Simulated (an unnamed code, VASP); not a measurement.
# Ba2PrNbO6 in two plane-wave programs

One calculation is typed for both programs; each brings its own data sets. How far apart do they land? The cell is taken from a series of runs on this material, whose earlier steps may have relaxed, scaled, displaced or heated it; both programs get it as it stands.

Program: the unnamed code. Level of theory: plane waves, with VASP 6.6.1 beside it; RPBE. Results are calculated unless marked as measured.

In doubt: a part-filled 4f shell, where there is one, can sit in one of many states, so energies may not be the lowest and differences between runs may mislead.

## Step 1: Starting point

Symmetry: Fm-3m, No. 225, cubic system. The conventional cell has a = 8.756 Å, b = 8.756 Å, c = 8.756 Å, α = 90.00°, β = 90.00°, γ = 90.00°. Nearest to Ba lie 12 O at 3.10 Å. Nearest to Pr lie 6 O at 2.35 Å. Nearest to Nb lie 6 O at 2.03 Å. O has 1 Nb at 2.03 Å and 1 Pr at 2.35 Å and 4 Ba at 3.10 Å nearest. Farther neighbours and most contacts between anions are not listed.

## Step 2: unnamed code: relaxation of cell and atoms, RPBE

The unnamed code runs on its default PAW (the set named soft_2) files.

The relaxed volume is the usual yardstick between codes: in a stiff, nearly cubic crystal its relative difference is about their pressure difference at one cell divided by the bulk modulus.

File input.yaml:

```yaml
crystal:
  lattice:
    - [0.0, 4.378114, 4.378114]
    - [4.378114, 0.0, 4.378114]
    - [4.378114, 4.378114, 0.0]
  atoms:
    - { symbol: Ba, position: [0.25, 0.25, 0.25] }
    - { symbol: Ba, position: [0.75, 0.75, 0.75] }
    - { symbol: Pr, position: [0.5, 0.5, 0.5], spin: 2.0 }
    - { symbol: Nb, position: [0.0, 0.0, 0.0] }
    - { symbol: O, position: [0.768725, 0.231275, 0.231275] }
    - { symbol: O, position: [0.231275, 0.768725, 0.768725] }
    - { symbol: O, position: [0.231275, 0.231275, 0.768725] }
    - { symbol: O, position: [0.768725, 0.768725, 0.231275] }
    - { symbol: O, position: [0.231275, 0.768725, 0.231275] }
    - { symbol: O, position: [0.768725, 0.231275, 0.768725] }
kpoints:
  mp_grid: { grid: [6, 6, 6] }
hamiltonian:
  xc: rpbe
scf:
  occupations: { method: gaussian, width: 0.02 }
output:
  forces: true
  stress: true
  eigenvalues: true
  populations: true
  write_density: true
  write_potential: true
  elf: true
  volumetric_format: npy
magnetization:
  spin_polarized: true
relax:
  adjacent_minimum: "off"
  f_tol: 0.005
  max_steps: 60
  cell: { stress_tol: 0.03 }
```

The run is started by

```bash
> dft run input.yaml --threads 4 --pin off --max-ram 16384MiB --backend cpu --events-out ev --progress --plain --runs-dir out
```

Numbers of over 12 decimals in the logs are rounded to 6 here.

The program printed:

```text
Warning: where an SCF of this run starts from atoms to list the orders of its open shells, Pr (site 2, from 0) starts with 2.02 μB on its 4f shell, in the place of the 2.00 μB that the deck gives it: an open f shell starts with all that it can hold by Hund's first rule. To start from spheres of the given moment, type scf.initial_density.shell_occupations: []
Pr: projections on atomic orbitals take those of the free atom [Kr 4d10] 4f3 5s2 5p6 5d0 6s2, of charge +0.00 (hamiltonian.pseudopotentials.projection_atoms); the dataset's partial waves leave at most 1.4e-3 of an orbital's norm unspanned inside its sphere
Engine: dft, aarch64-unknown-linux-gnu
Pseudopotentials: kind: paw
Pseudopotential: Ba, paw, valence charge 10, recommended cutoff 420 eV (normal), Ba.paw
Pseudopotential: Pr, paw, valence charge 13, recommended cutoff 420 eV (normal), Pr.paw
Pseudopotential: Nb, paw, valence charge 13, recommended cutoff 420 eV (normal), Nb.paw
Pseudopotential: O, paw, valence charge 6, recommended cutoff 420 eV (normal), O.paw
Functional definition: RPBE
  parameter kappa = 0.804
  parameter beta = 0.066725
  exchange = rpbe_x(kappa = kappa, mu = beta*pi^2/3)
  correlation = pbe_c(beta = beta)
Crystal: 10 atoms, lattice volume = 167.838 Å³
Basis set: ecut = 420 eV, 3287 PW (Γ), exchange–correlation on 90×90×90 points (8 copies of the dense FFT grid, shifted against one another)
Bands: 52, of which v1, the nominal top of the filled ones, is band 41 counted from 1 (40 counted from 0)
Symmetry: 48 space group operations
Space group: Fm-3m (ITA 225), of the structure as read, at distance tolerance 5.5e-5 Å
Magnetic group: BNS 225.116 (UNI 1618), of the structure as read, at distance tolerance 5.5e-5 Å
k-points: 16 of 216
Non-local potential: Ba, projectors of the file, l = 0: 3, l = 1: 2, l = 2: 2, l = 3: 2
Non-local potential: Pr, projectors of the file, l = 0: 3, l = 1: 2, l = 2: 2, l = 3: 3
Non-local potential: Nb, projectors of the file, l = 0: 3, l = 1: 2, l = 2: 2, l = 3: 1
Non-local potential: O, projectors of the file, l = 0: 2, l = 1: 2, l = 2: 1
PAW form: soft (Blöchl's): semilocal exchange-correlation on the pseudo side does not see the compensation charge
PAW frozen core: Ba, regenerated for the run's functional, and the local potential with it (the file was generated under x = pbe(κ = 0.804, μ = 0.219515), c = pbe(β = 0.066725))
PAW frozen core: Pr, regenerated for the run's functional, and the local potential with it (the file was generated under x = pbe(κ = 0.804, μ = 0.219515), c = pbe(β = 0.066725))
PAW frozen core: Nb, regenerated for the run's functional, and the local potential with it (the file was generated under x = pbe(κ = 0.804, μ = 0.219515), c = pbe(β = 0.066725))
PAW frozen core: O, regenerated for the run's functional, and the local potential with it (the file was generated under x = pbe(κ = 0.804, μ = 0.219515), c = pbe(β = 0.066725))
PAW one-centre angular grid: Ba, 194 points (default); XC on 64 Gauss nodes
PAW one-centre angular grid: Pr, 590 points (default); XC on 64 Gauss nodes
PAW one-centre angular grid: Nb, 590 points (default); XC on 64 Gauss nodes
PAW one-centre angular grid: O, 110 points (default); XC on 64 Gauss nodes
Initial density: superposition of atomic densities (chi_scale 0.1, normalization cell, long waves kept (reshape's long-wave potential 0.01 eV rms))
Starting moments: Σ|m| = 2 μB on 1 of 10 sites
Initial wavefunctions: pseudopotential atomic-orbital guess
Functional: x = rpbe, c = pbe(β = 0.066725)
SCF iter   1: F=—  HF=-26854.907280 eV  |F-HF|=—  |Δ(HF+E_count)|=         —  Δρ=4.24e-2 (↑4.24e-2 ↓3.82e-2)  dr2=2.22e1  dr2_m=4.48e-1  M=2.000 μB ∫|m|=2.218 μB  β_m=0.30  ethr=3.10e-3  ⟨swp⟩=9.2  Hψ=7362  notcnv=0
Mixer restart at iter 1: flushing history
preconditioner: auto → Kerker (q_TF=auto, 2.421 Å⁻¹)  [metal: Δε(μ)=0.001 eV  Ē_g=11.279 eV  σ=0.020 eV  W_gap=0.03  n_scr=50 (ndim 8)  ℏωp=23.6 eV  f_vac=0.000  D(μ)=53.29/eV (n_scr^D=1242)]
spin=Collinear: Kerker preconditioning applied to the charge; magnetization (m = ρ↑ − ρ↓) channel mixes plain (no charge-response kernel on spin).
SCF iter   2: F=—  HF=-26853.466986 eV  |F-HF|=—  |Δ(HF+E_count)|=         —  Δρ=3.05e-2 (↑3.05e-2 ↓2.65e-2)  dr2=1.19e1  dr2_m=2.45e-1  M=2.000 μB ∫|m|=2.218 μB  β_m=0.30  ethr=3.10e-3  ⟨swp⟩=3.3  Hψ=2874  notcnv=0  defer=129
Mixer restart at iter 2: flushing history
SCF iter   3: F=—  HF=-26852.703822 eV  |F-HF|=—  |Δ(HF+E_count)|=   7.63e-1  Δρ=2.20e-2 (↑2.20e-2 ↓1.94e-2)  dr2=6.57e0  dr2_m=1.18e-1  M=2.000 μB ∫|m|=2.217 μB  β_m=0.65  ethr=3.10e-3  ⟨swp⟩=3.2  Hψ=2655  notcnv=0  defer=130
[...]
iter 1 solved again at ethr=4.15e-7 eV; its pass at ethr=3.10e-3 eV (dr2=3.40e-4 eV) is discarded
SCF iter   1: F=—  HF=-26852.029572 eV  |F-HF|=—  |Δ(HF+E_count)|=         —  Δρ=3.30e-6 (↑3.30e-6 ↓3.30e-6)  dr2=1.22e-8  dr2_m=1.41e-10  M=2.000 μB ∫|m|=2.183 μB  β_m=0.65  ethr=4.15e-7  ⟨swp⟩=3.3  Hψ=12542  notcnv=0
eigensolver tolerance schedule: the retry pair's looser diagonalisation over-reported the residual by 27951.14 of it (diagonalisation noise at an unbounded share of the residual, at the tolerance the schedule requests for it); recorded, not acted on — ethr = c·dr2/N_el stays at c = 1.0e-1
spin=Collinear: Kerker preconditioning applied to the charge; magnetization (m = ρ↑ − ρ↓) channel mixes plain (no charge-response kernel on spin).
SCF iter   2: F=—  HF=-26852.029703 eV  |F-HF|=—  |Δ(HF+E_count)|=   1.30e-4  Δρ=1.31e-6 (↑1.31e-6 ↓1.31e-6)  dr2=4.46e-9  dr2_m=1.25e-11  M=2.000 μB ∫|m|=2.183 μB  β_m=0.49  ethr=1.48e-11  ⟨swp⟩=3.7  Hψ=4504  notcnv=0
SCF iter   3: F=—  HF=-26852.029703 eV  |F-HF|=—  |Δ(HF+E_count)|=   2.44e-9  Δρ=7.22e-7 (↑7.21e-7 ↓7.22e-7)  dr2=5.49e-10  dr2_m=1.96e-12  M=2.000 μB ∫|m|=2.183 μB  β_m=0.63  ethr=5.44e-12  ⟨swp⟩=2.0  Hψ=2256  notcnv=0
SCF iter   4: F=—  HF=-26852.029703 eV  |F-HF|=—  |Δ(HF+E_count)|=   1.66e-9  Δρ=2.51e-7 (↑2.51e-7 ↓2.25e-7)  dr2=1.26e-10  dr2_m=4.57e-12  M=2.000 μB ∫|m|=2.183 μB  β_m=0.60  ethr=1.00e-12  ⟨swp⟩=2.0  Hψ=2462  notcnv=0
SCF iter   5: F=—  HF=-26852.029703 eV  |F-HF|=—  |Δ(HF+E_count)|=  1.67e-10  Δρ=7.60e-8 (↑7.60e-8 ↓4.59e-8)  dr2=2.18e-11  dr2_m=9.00e-13  M=2.000 μB ∫|m|=2.183 μB  β_m=0.80  ethr=1.00e-12  ⟨swp⟩=1.0  Hψ=1664  notcnv=0
SCF iter   6: F=—  HF=-26852.029703 eV  |F-HF|=—  |Δ(HF+E_count)|=  1.09e-11  Δρ=1.04e-7 (↑1.04e-7 ↓2.16e-8)  dr2=4.65e-11  dr2_m=2.74e-12  M=2.000 μB ∫|m|=2.183 μB  β_m=0.90  ethr=1.00e-12  ⟨swp⟩=1.0  Hψ=1664  notcnv=0
SCF iter   7: F=-26852.029703 eV  HF=-26852.029703 eV  |F-HF|=1.46e-11  |Δ(HF+E_count)|=    0.00e0  Δρ=4.75e-8 (↑4.75e-8 ↓7.96e-9)  dr2=6.36e-12  dr2_m=6.65e-13  M=2.000 μB ∫|m|=2.183 μB  ethr=1.00e-12  ⟨swp⟩=4.6  Hψ=7395  notcnv=0
SCF 7 converged in 7 iterations: F = -26852.029703 eV  dr2 = 6.36e-12
relax step   7: F+E_penalty+E_count = -26852.02970269 eV  Δ(F+E_penalty+E_count) = +4.000e-4 eV  max|allowed force component| = 8.675e-5 eV/Å  Δτ_max = 0.0000 Å  P = -0.002 GPa  Ω = 165.730 Å³  stress off target by 1.69e-3 GPa  SCF on the basis re-selected at this cell (its energy is not comparable with the rows above)  (7 SCF iters)
basis re-selected at this cell: Δ(F+E_penalty+E_count) = +4.000e-4 eV, ΔP = -0.001 GPa vs the last step (what re-selecting the basis moved, of the pressure what is left beyond the Pulay correction that the steps carried, after the strain that the cell walked since its last selection, with what the two solves' SCF thresholds leave and, on support functions, any second-order correction that the steps lacked; it is no m [...]
SCF converged after 7 iterations
Magnetization: 2.0000 μB (42.0000 up, 40.0000 down)
Absolute magnetization: 2.1810 μB (∫|ρ↑−ρ↓|, with the PAW one-centre terms)
Spin contamination: 0.0073 ħ² per cell (⟨S²⟩ above its minimum at these occupations)
Per-site moments (μB) at R_I (Å): [(0.00282343, 1.273235), (0.00282343, 1.273235), (1.792612, 0.962779), (0.058761, 0.835600), (-0.014314, 0.835600), (-0.014314, 0.835600), (-0.014314, 0.835600), (-0.014314, 0.835600), (-0.014314, 0.835600), (-0.014314, 0.835600)]
Free energy (F): -26852.029703 eV
Harris-Foulkes:  -26852.029703 eV  (|F-HF|=1.46e-11)
Internal energy: -26852.027670 eV  (E = F + TS)
E sigma→0 (E₀):  -26852.028686 eV
Entropy (-TS):   -0.002032 eV (-0.203 meV/atom)
Fermi energy:    11.825623 eV
--- Per-component energies (eV) ---
  E_band       = -179.249276
  E_kinetic    = 2130.021609
  E_local      = -4367.501871  (includes V_loc(G=0)·N_el)
  E_nonlocal   = 564.406112
  E_hartree    = 1589.413965
  E_xc         = -1188.953025
  E_vxc        = -1304.275183  (∫ρ·V_xc dr)
  E_paw        = -20153.331465  (= ΣΔE_a)
  E_vpaw       = -380.742305  (= ΣTr[D̂ρ^β])
  E_aug_tail   = 0.014447  (compensation charges beyond the density's cutoff)
  E_ewald      = -5425.698346
  E_core_change = -0.399095  (= ΣΔE_core)
  E_smearing   = -0.002032  (= −TS)
  E_closure    = -0.000000  (closes the sum)
  Σ components = -26852.029703   (vs F -26852.029703, Δ=0.00e0)
--- Forces (eV/Å), atoms counted from 1 ---
  atom   1  Ba     0.00000000     0.00000000     0.00000000
  atom   2  Ba    -0.00000000    -0.00000000    -0.00000000
  atom   3  Pr     0.00000000    -0.00000000     0.00000000
  atom   4  Nb    -0.00000000     0.00000000    -0.00000000
  atom   5  O      0.00008675    -0.00000000     0.00000000
  atom   6  O     -0.00008675     0.00000000    -0.00000000
  atom   7  O     -0.00000000    -0.00000000     0.00008675
  atom   8  O      0.00000000     0.00000000    -0.00008675
  atom   9  O     -0.00000000     0.00008675    -0.00000000
  atom  10  O      0.00000000    -0.00008675     0.00000000
  max |Σ_I F_I| component: 4.77e-18 eV/Å
--- Stress (GPa, compression-positive) ---
       -0.001692      -0.000000      -0.000000
       -0.000000      -0.001692       0.000000
       -0.000000      -0.000000      -0.001692
  P = ⅓ Tr σ = -0.0017 GPa (-0.017 kbar)
--- Band table (eV; the first three rows and the last of 32) ---
  k-point 0 ↑: bands = [... 37 lower, 9.1177, 9.1177, 9.1177, 11.8446, 11.8446, 11.8446, 12.1648, 12.1648, ... 7 higher]
  k-point 1 ↑: bands = [... 37 lower, 9.0046, 9.0046, 9.0465, 11.7621, 11.7621, 11.8545, 12.2625, 12.4260, ... 7 higher]
  k-point 2 ↑: bands = [... 37 lower, 8.7699, 8.7699, 8.8656, 11.7046, 11.7046, 11.8735, 12.3706, 12.5179, ... 7 higher]
  k-point 15 ↓: bands = [... 37 lower, 8.7170, 8.7985, 8.9735, 12.5932, 13.1080, 13.1178, 13.4302, 13.5331, ... 7 higher]
--- Relaxed structure (5 steps of the walk, 4 accepted, 2 SCFs on fresh bases) ---
  F+E_penalty+E_count = -26852.02970269 eV   max|allowed force component| = 8.675e-5 eV/Å   (the final SCF, on the basis selected at the relaxed cell)
  cell:  # Å, volume = 165.7301 Å³
    - [0, 4.359705, 4.359705]
    - [4.359705, 0, 4.359705]
    - [4.359705, 4.359705, 0]
  atoms:
    - { symbol: Ba, position: [0.25, 0.25, 0.25] }
    - { symbol: Ba, position: [0.750000, 0.750000, 0.750000] }
    - { symbol: Pr, position: [0.5, 0.5, 0.5] }
    - { symbol: Nb, position: [0, 0, 0] }
    - { symbol: O, position: [0.767680, 0.232320, 0.232320] }
    - { symbol: O, position: [0.232320, 0.767680, 0.767680] }
    - { symbol: O, position: [0.232320, 0.232320, 0.767680] }
    - { symbol: O, position: [0.767680, 0.767680, 0.232320] }
    - { symbol: O, position: [0.232320, 0.767680, 0.232320] }
    - { symbol: O, position: [0.767680, 0.232320, 0.767680] }
--- Löwdin populations: 10 sites ---
  site symbol       q [e]    m [muB]
     0     Ba      8.1207     0.0026
     1     Ba      8.1207     0.0026
     2     Pr     12.7926     1.9558
     3     Nb     11.6311     0.1247
     4      O      6.7786    -0.0178
     5      O      6.7786    -0.0178
     6      O      6.7786    -0.0178
     7      O      6.7786    -0.0178
     8      O      6.7786    -0.0178
     9      O      6.7786    -0.0178
  spilling = 0.008090 (of n_electrons = 82.000000)
```

Run time: 44 s. Hardware: 4 threads of Arm Neoverse V2, shared host; peak memory 0.79 GiB.

Reading the cycles: dr2 is the Hartree energy of the density residual (eV), the measure of convergence; HF is the Harris–Foulkes estimate of the energy, which meets the free energy F at convergence.

(Part 1 of 2 ends here.)

[Lines on the potential files, build, host, timing and source positions are cut from VASP's logs without a mark.]

[Logs are printed without paths, hosts, clocks, repeated set-up lines and the standing remarks that a program may print on its own settings, such as how far it seeks lower states.]

[Hosts, paths, dates, database ids (printed as entryN), source tags and the programs' standing remarks are cut or masked in the printed files.]

[VASP runs that did not converge can be left out without a line of their own.]
